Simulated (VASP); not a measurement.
# CeGe2Au2 (I4/mmm) in VASP: single point with PBEsol

Aim: the single point of CeGe2Au2 with PBEsol.

Program: VASP 6.6.1. These are calculated values, not measurements. Logs are shortened: lines on timing, memory, paths and dates and some standing lists are left out, and cuts for length are marked.

### 1 The cell of the first run

The structure is tetragonal, space group I4/mmm (No. 139). The conventional cell has a = 4.506 Å, b = 4.506 Å, c = 10.532 Å, α = 90.00°, β = 90.00°, γ = 90.00°. Within 3.5 Å of Au (site symmetry -4m2) lie 4 Ge at 2.65 Å and 4 Au at 3.19 Å and 4 Ce at 3.47 Å. Ce (site symmetry 4/mmm) has 10 Ge at 3.42 to 4.03 Å and 8 Au at 3.47 Å and 4 Ce at 4.51 Å within 4.6 Å. Ge (site symmetry 4mm) has 1 Ge at 2.48 Å and 4 Au at 2.65 Å and 4 Ce at 3.42 Å within 3.5 Å.

### 2 Single point, PBEsol, collinear spin, ferromagnetic start

INCAR

```
PREC = Accurate
ENCUT = 520
EDIFF = 1E-7
ISMEAR = -1
SIGMA = 0.05
LREAL = False
LASPH = True
NELM = 150
ALGO = Normal
ISIF = 2
LWAVE = False
LCHARG = False
ISPIN = 2
MAGMOM = 0 0 1 0 0
LORBIT = 11
LMAXMIX = 6
GGA = PS
NBANDS = 43
```

KPOINTS

```
regular mesh
0
Gamma
  8 8 8
```

POSCAR

```
CeGe2Au2
1.0
   -2.2531341853      2.2531341853      5.2662140220
    2.2531341853     -2.2531341853      5.2662140220
    2.2531341853      2.2531341853     -5.2662140220
Au Ce Ge
2 1 2
Direct
    0.2500000000      0.7500000000      0.5000000000
    0.7500000000      0.2500000000      0.5000000000
    0.0000000000      0.0000000000      0.0000000000
    0.3824823100      0.3824823100      0.0000000000
    0.6175176900      0.6175176900      0.0000000000
```

Potentials or basis: VASP PAW PBE potentials, release 64 (Au, Ce, Ge_d).

The run is started by

```bash
$ cat potpaw_PBE.64/Au/POTCAR potpaw_PBE.64/Ce/POTCAR potpaw_PBE.64/Ge_d/POTCAR > POTCAR
$ mpirun -np 1 vasp_std > vasp.out
```

OUTCAR:

```text
PREC = Accurate
   ENCUT = 520
   EDIFF = 1E-7
   ISMEAR = -1
   LREAL = False
   LASPH = True
   NELM = 150
   ISIF = 2
   ISPIN = 2
   LORBIT = 11
   GGA = PS

 ion  position               nearest neighbor table
   1  0.250  0.750  0.500-   4 2.65   5 2.65   4 2.65   5 2.65   2 3.19   2 3.19   2 3.19   2 3.19

   2  0.750  0.250  0.500-   4 2.65   5 2.65   4 2.65   5 2.65   1 3.19   1 3.19   1 3.19   1 3.19

   3  0.000  0.000  0.000-
   4  0.382  0.382  0.000-   5 2.48   2 2.65   1 2.65   1 2.65   2 2.65
   5  0.618  0.618  0.000-   4 2.48   2 2.65   1 2.65   1 2.65   2 2.65

  LATTYP: Found a body centered tetragonal cell.
 ALAT       =     4.5062683706
 C/A-ratio  =     2.3372837962

  Lattice vectors:

 A1 = (  -2.2531341853,   2.2531341853,   5.2662140220)
 A2 = (   2.2531341853,  -2.2531341853,   5.2662140220)
 A3 = (   2.2531341853,   2.2531341853,  -5.2662140220)

Analysis of symmetry for initial positions (statically):
=====================================================================
 Subroutine PRICEL returns:
 Original cell was already a primitive cell.

 Routine SETGRP: Setting up the symmetry group for a
 body centered tetragonal supercell.

 Subroutine GETGRP returns: Found 16 space group operations
 (whereof 16 operations were pure point group operations)
 out of a pool of 16 trial point group operations.

The static configuration has the point symmetry D_4h.

Analysis of symmetry for dynamics (positions and initial velocities):
=====================================================================
 Subroutine PRICEL returns:
 Original cell was already a primitive cell.

 Routine SETGRP: Setting up the symmetry group for a
 body centered tetragonal supercell.

 Subroutine GETGRP returns: Found 16 space group operations
 (whereof 16 operations were pure point group operations)
 out of a pool of 16 trial point group operations.

The dynamic configuration has the point symmetry D_4h.

Analysis of structural, dynamic, and magnetic symmetry:
=====================================================================
 Subroutine PRICEL returns:
 Original cell was already a primitive cell.

 Routine SETGRP: Setting up the symmetry group for a
 body centered tetragonal supercell.

 Subroutine GETGRP returns: Found 16 space group operations
 (whereof 16 operations were pure point group operations)
 out of a pool of 16 trial point group operations.

The overall configuration has the point symmetry D_4h.

 Subroutine INISYM returns: Found 16 space group operations
 (whereof 16 operations are pure point group operations),
 and found     1 'primitive' translations

----------------------------------------------------------------------------------------

                                     Primitive cell

  volume of cell :     106.9381

  direct lattice vectors                    reciprocal lattice vectors
    -2.253134185  2.253134185  5.266214022     0.000000000  0.221913104  0.094944869
     2.253134185 -2.253134185  5.266214022     0.221913104  0.000000000  0.094944869
     2.253134185  2.253134185 -5.266214022     0.221913104  0.221913104  0.000000000

  length of vectors
     6.155179724  6.155179724  6.155179724     0.241370988  0.241370988  0.313832521

  position of ions in fractional coordinates (direct lattice)
     0.250000000  0.750000000  0.500000000
     0.750000000  0.250000000  0.500000000
     0.000000000  0.000000000  0.000000000
     0.382482310  0.382482310  0.000000000
     0.617517690  0.617517690  0.000000000

  ion indices of the primitive-cell ions
   primitive index   ion index
                 1           1
                 2           2
                 3           3
                 4           4
                 5           5

----------------------------------------------------------------------------------------

 KPOINTS: regular mesh

Automatic generation of k-mesh.
 Grid dimensions read from file:
 generate k-points for:    8    8    8

 Generating k-lattice:

  Cartesian coordinates                     Fractional coordinates (reciprocal lattice)
     0.000000000  0.027739138  0.011868109     0.125000000  0.000000000 -0.000000000
     0.027739138  0.000000000  0.011868109     0.000000000  0.125000000 -0.000000000
     0.027739138  0.027739138  0.000000000     0.000000000  0.000000000  0.125000000

  Length of vectors
     0.030171373  0.030171373  0.039229065

  Shift w.r.t. Gamma in fractional coordinates (k-lattice)
     0.000000000  0.000000000  0.000000000

 Subroutine IBZKPT returns following result:
 ===========================================

 Found     59 irreducible k-points:

 Following reciprocal coordinates:
            Coordinates               Weight
  0.000000  0.000000  0.000000      1.000000
  0.125000  0.000000  0.000000      8.000000
  0.250000  0.000000  0.000000      8.000000
  0.375000  0.000000  0.000000      8.000000
  0.500000  0.000000  0.000000      4.000000
  0.125000  0.125000  0.000000      8.000000
[... 16 lines left out ...]
  0.250000  0.125000  0.125000     16.000000
  0.375000  0.125000  0.125000      8.000000
 [... further k-points ...]
   k-points           NKPTS =     59   k-points in BZ     NKDIM =     59   number of bands    NBANDS=     43
   number of dos      NEDOS =    301   number of ions     NIONS =      5
   total plane-waves  NPLWV = 110592
   dimension x,y,z NGX =    48 NGY =   48 NGZ =   48
   dimension x,y,z NGXF=    96 NGYF=   96 NGZF=   96
   ions per type =               2   1   2
   NGX,Y,Z   is equivalent  to a cutoff of  12.96, 12.96, 12.96 a.u.
   NGXF,Y,Z  is equivalent  to a cutoff of  25.93, 25.93, 25.93 a.u.
 SYSTEM =  unknown system
   PREC   = accura    normal or accurate (medium, high low for compatibility)
   ISTART =      0    job   : 0-new  1-cont  2-samecut
   ICHARG =      2    charge: 1-file 2-atom 10-const
   ISPIN  =      2    spin polarized calculation?
   LNONCOLLINEAR =      F non collinear calculations
   LSORBIT =      F    spin-orbit coupling
   LASPH  =      T    aspherical Exc in radial PAW
   ENCUT  =  520.0 eV  38.22 Ry    6.18 a.u.  11.44 11.44 11.44*2*pi/ulx,y,z
   NELM   =    150;   NELMIN=  2; NELMDL= -5     # of ELM steps
   EDIFF  = 0.1E-06   stopping-criterion for ELM
   LREAL  =      F    real-space projection
   EDIFFG = 0.1E-05   stopping-criterion for IOM
   NSW    =      0    number of steps for IOM
   IBRION =     -1    ionic relax: 0-MD 1-quasi-New 2-CG
   NFREE  =      0    steps in history (QN), initial steepest desc. (CG)
   ISIF   =      2    stress and relaxation
   ISYM   =      2    0-nonsym 1-usesym 2-fastsym
   POTIM  = 0.5000    time-step for ionic-motion
   TEBEG  =    0.0;   TEEND  =   0.0 temperature during run
   PSTRESS=    0.0 pullay stress
   NELECT =      62.0000    total number of electrons
   NUPDOWN=      -1.0000    fix difference up-down
   EMIN   =  10.00;   EMAX   =-10.00  energy-range for DOS
   EFERMI =   0.00;   METHOD = LEGACY
   ISMEAR =    -1;   SIGMA  =   0.05  broadening in eV -4-tet -1-fermi 0-gaus
   EFERMI_NEDOS =   21; number of points for ismear=-14 and -15
   IALGO  =     38    algorithm
   IMIX   =      4    mixing-type and parameters
     AMIX     =   0.40;   BMIX     =  1.00
     AMIX_MAG =   1.60;   BMIX_MAG =  1.00
  volume/ion in A,a.u.               =      21.39       144.33
  Fermi-wavevector in a.u.,A,eV,Ry     =   1.365090  2.579645 25.354047  1.863470
  Thomas-Fermi vector in A             =   2.491349
   LORBIT       =     11    0 simple, 1 ext, 2 COOP (PROOUT), +10 PAW based schemes
   GGA     = PS    functional components
   LHFCALC =     F    Hartree Fock is set to
   AEXX    =    0.0000 exact exchange contribution
   IVDW    =     0    specifies the selected vdW correction
   LEPSILON=     F    determine dielectric tensor
   LRPA    =     F    only Hartree local field effects (RPA)
 spin polarized calculation
  energy-cutoff  :      520.00
  volume of cell :      106.94
 maximum number of plane-waves:      2935
 NGX is ok and might be reduce to    48
   NGX = 23   NGY = 23   NGZ = 23

 number of electron      62.0000000 magnetization       0.8355846

 Free energy of the ion-electron system (eV)
  ---------------------------------------------------
  ext. energy  EPLUGINS =         0.00000000
  ---------------------------------------------------
  free energy    TOTEN  =       -26.77491709 eV

  energy without entropy =      -26.69466052  energy(sigma->0) =      -26.73478881

 E-fermi :   7.6609     XC(G=0): -11.4105

 val. band max:        7.6550172182   @ k =   0.2500   0.0000   0.0000
 cond. band min:       7.6640338082   @ k =  -0.1250   0.1250   0.1250
 fundamental gap:      0.0090165901
 Fermi energy:         7.6608922224

 spin component 1

 k-point     1 :       0.0000    0.0000    0.0000
  band No.  band energies     occupation
      1     -27.4294      1.00000
      2     -17.0881      1.00000
      3     -17.0042      1.00000
      4     -17.0042      1.00000
      5     -16.9319      1.00000
      6     -16.9258      1.00000
[... 35 lines left out ...]
     42       9.8917      0.00000
     43      10.7073      0.00000

 k-point     2 :       0.1250    0.0000    0.0000
  band No.  band energies     occupation
      1     -27.4284      1.00000
      2     -17.0881      1.00000
      3     -17.0045      1.00000
      4     -17.0042      1.00000
      5     -16.9319      1.00000
      6     -16.9258      1.00000
[... 35 lines left out ...]
     42      10.5135      0.00000
     43      10.8162      0.00000

 k-point     3 :       0.2500    0.0000    0.0000
  band No.  band energies     occupation
      1     -27.4265      1.00000
      2     -17.0881      1.00000
      3     -17.0053      1.00000
      4     -17.0044      1.00000
      5     -16.9320      1.00000
      6     -16.9259      1.00000
[... 919 lines left out ...]
      6     -16.9252      1.00000
[... 35 lines left out ...]
     42      10.9545      0.00000
     43      11.4761      0.00000

 k-point    24 :       0.3750    0.1250    0.1250
  band No.  band energies     occupation
      1     -27.4213      1.00000
      2     -17.0880      1.00000
      3     -17.0068      1.00000
      4     -17.0059      1.00000
      5     -16.9313      1.00000
      6     -16.9251      1.00000
[... 35 lines left out ...]
     42      11.1791      0.00000
     43      11.4316      0.00000

 [... further k-points ...]

 spin component 2

 k-point     1 :       0.0000    0.0000    0.0000
  band No.  band energies     occupation
      1     -27.0339      1.00000
      2     -17.0909      1.00000
      3     -17.0063      1.00000
      4     -17.0063      1.00000
      5     -16.9333      1.00000
      6     -16.9273      1.00000
[... 35 lines left out ...]
     42       9.9608      0.00000
     43      10.8252      0.00000

 k-point     2 :       0.1250    0.0000    0.0000
  band No.  band energies     occupation
      1     -27.0329      1.00000
      2     -17.0909      1.00000
      3     -17.0066      1.00000
      4     -17.0063      1.00000
      5     -16.9333      1.00000
      6     -16.9273      1.00000
[... 35 lines left out ...]
     42      10.6528      0.00000
     43      10.9214      0.00000

 k-point     3 :       0.2500    0.0000    0.0000
  band No.  band energies     occupation
      1     -27.0309      1.00000
      2     -17.0910      1.00000
      3     -17.0074      1.00000
      4     -17.0065      1.00000
      5     -16.9333      1.00000
      6     -16.9274      1.00000
[... 919 lines left out ...]
      6     -16.9267      1.00000
[... 35 lines left out ...]
     42      11.0620      0.00000
     43      11.5822      0.00000

 k-point    24 :       0.3750    0.1250    0.1250
  band No.  band energies     occupation
      1     -27.0255      1.00000
      2     -17.0908      1.00000
      3     -17.0089      1.00000
      4     -17.0080      1.00000
      5     -16.9327      1.00000
      6     -16.9266      1.00000
[... 35 lines left out ...]
     42      11.2801      0.00000
     43      11.5332      0.00000

 [... further k-points ...]

------------------------ aborting loop because EDIFF is reached ----------------------------------------

  FORCE on cell =-STRESS in cart. coord.  units (eV):
  Direction    XX          YY          ZZ          XY          YZ          ZX
  --------------------------------------------------------------------------------------
  -------------------------------------------------------------------------------------
  Total       -4.4971131     -4.4971131     -4.2043943      0.0000000     -0.0000000     -0.0000000
  in kB      -67.3770179    -67.3770179    -62.9914221      0.0000000     -0.0000000     -0.0000000
  external PRESSURE =     -65.9151527 kB  Pullay stress =       0.0000000 kB

 VOLUME and BASIS-vectors are now :
 -----------------------------------------------------------------------------
  energy-cutoff  :      520.00
  volume of cell :      106.94
      direct lattice vectors                 reciprocal lattice vectors
    -2.253134185  2.253134185  5.266214022     0.000000000  0.221913104  0.094944869
     2.253134185 -2.253134185  5.266214022     0.221913104  0.000000000  0.094944869
     2.253134185  2.253134185 -5.266214022     0.221913104  0.221913104  0.000000000

 POSITION                                       TOTAL-FORCE (eV/Angst)
 -----------------------------------------------------------------------------------
      2.25313      0.00000      2.63311        -0.000000     -0.000000     -0.000000
      0.00000      2.25313      2.63311        -0.000000     -0.000000     -0.000000
      0.00000      0.00000      0.00000        -0.000000     -0.000000     -0.000000
      0.00000      0.00000      4.02847        -0.000000     -0.000000     -0.213095
      0.00000      0.00000      6.50396         0.000000      0.000000      0.213095
 -----------------------------------------------------------------------------------
    total drift:                                0.000000     -0.000000      0.000000

  FREE ENERGIE OF THE ION-ELECTRON SYSTEM (eV)
  ---------------------------------------------------
  free  energy   TOTEN  =       -26.7749170898 eV

  energy  without entropy=      -26.6946605246  energy(sigma->0) =      -26.73478881

 total charge

# of ion       s       p       d       f       tot
--------------------------------------------------
    1        0.622   0.406   8.680   0.000   9.708
    2        0.622   0.406   8.680   0.000   9.708
    3        2.012   5.687   0.664   1.103   9.466
    4        1.127   1.151  10.044   0.000  12.322
    5        1.127   1.151  10.044   0.000  12.322
--------------------------------------------------
tot          5.511   8.801  38.112   1.103  53.526

 magnetization (x)

# of ion       s       p       d       f       tot
--------------------------------------------------
    1        0.000  -0.002  -0.004   0.000  -0.005
    2        0.000  -0.002  -0.004   0.000  -0.005
    3       -0.002  -0.003   0.014   0.807   0.816
    4       -0.002  -0.006   0.000   0.000  -0.008
    5       -0.002  -0.006   0.000   0.000  -0.008
--------------------------------------------------
tot         -0.006  -0.019   0.007   0.807   0.789
```

Run time: 83 min. Hardware: 1 thread of Oxide Virtual Turin-like, shared host; peak memory 0.69 GiB.

What came out:

| Item | Value |
| --- | --- |
| Free energy | -26.7749 eV |
| Pressure | -6.6 GPa |
| Largest force | 0.213 eV/Å |
| Net moment | 0.84 μB per cell |
| Site moments | Au -0.01; Ce +0.82; Ge -0.01 μB |
| Valence electrons inside the program's atomic spheres | Au 9.71; Ce 9.47; Ge 12.32 |

Forces on the atoms (eV/Å):
```
Au   0.000  0.000  0.000
Au   0.000  0.000  0.000
Ce   0.000  0.000  0.000
Ge   0.000  0.000 -0.213
Ge   0.000  0.000  0.213
```

Stress tensor (GPa, compression positive):
```
-6.74  0.00  0.00
 0.00 -6.74  0.00
 0.00  0.00 -6.30
```

Levels at points of the mesh, in eV from the Fermi level:
Spin up:
```
           k point  band 28  band 29  band 30  band 31  band 32  band 33  band 34  band 35
(0.00, 0.00, 0.00)    -1.88    -1.88    -0.73    -0.30    -0.30    -0.22     0.09     0.18
(0.50, 0.00, 0.00)    -2.84    -1.22    -0.29     0.02     0.09     0.12     0.19     0.24
(0.50, 0.50, 0.00)    -2.52    -2.47    -2.05    -1.83     0.04     0.09     0.15     0.15
(0.50, 0.50, 0.50)    -1.84    -0.72    -0.28    -0.07    -0.04     0.10     0.10     0.20
```
Spin down:
```
           k point  band 27  band 28  band 29  band 30  band 31  band 32  band 33  band 34  band 35  band 36
(0.00, 0.00, 0.00)    -3.12    -1.86    -1.86    -0.63     0.02     0.02     0.13     0.66     0.68     0.68
(0.50, 0.00, 0.00)    -4.14    -2.82    -1.17     0.04     0.41     0.43     0.57     0.67     0.75     0.76
(0.50, 0.50, 0.00)    -3.40    -2.52    -2.47    -2.01    -1.78     0.49     0.57     0.61     0.70     0.71
(0.50, 0.50, 0.50)    -1.82    -1.82    -0.67    -0.25     0.33     0.55     0.60     0.60     0.69     0.85
```

Caveat: the magnetic or orbital state may not be the lowest; the cell stands under tension; the PAW data sets were made with another functional, which shifts forces and pressure a little; spin-orbit coupling is left out, which moves the levels of the heavy elements; semilocal functionals describe open f shells poorly, which spoils levels, moments and volumes. The state reached can hang on the start; a lower one may exist.
